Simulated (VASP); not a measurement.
A run of VASP 6.6.1:

The input INCAR:

```
SYSTEM = Li
PREC = Accurate
ENCUT = 520
EDIFF = 1E-7
ISMEAR = -1
SIGMA = 0.1
LREAL = .FALSE.
LASPH = .TRUE.
NELM = 60
ALGO = Normal
ISIF = 2
LWAVE = .FALSE.
LCHARG = .TRUE.
GGA = PS
LELF = .TRUE.
LVHAR = .TRUE.
NBANDS = 8
```

The input KPOINTS:

```
regular mesh
0
G
  16 16 16
  0 0 0
```

File POSCAR:

```
Li
1.0
    2.9715093387     -0.0000000165     -0.0000000285
   -0.9905030974      2.8015658772     -0.0000000285
   -0.9905030974     -1.4007828975      2.4262272438
Li
1
Direct
    0.0000000000      0.0000000000      0.0000000000
```

Potentials or basis: VASP PAW PBE potentials, release 64 (Li_sv).

The run is started by

```sh
$ cat potpaw_PBE.64/Li_sv/POTCAR > POTCAR
$ mpirun -np 1 vasp_std > vasp.out
```

Hardware: 1 thread of AMD EPYC 9R45 96-Core Processor (Zen 5), with other jobs on the host.

**Question.** Estimate the wall time of this run.

**Answer.** Wall time 9.8 s on 1 thread of AMD EPYC 9R45 96-Core Processor (Zen 5) (shared host), peak memory 0.11 GiB. Counts: scf iterations 12, k points 145.
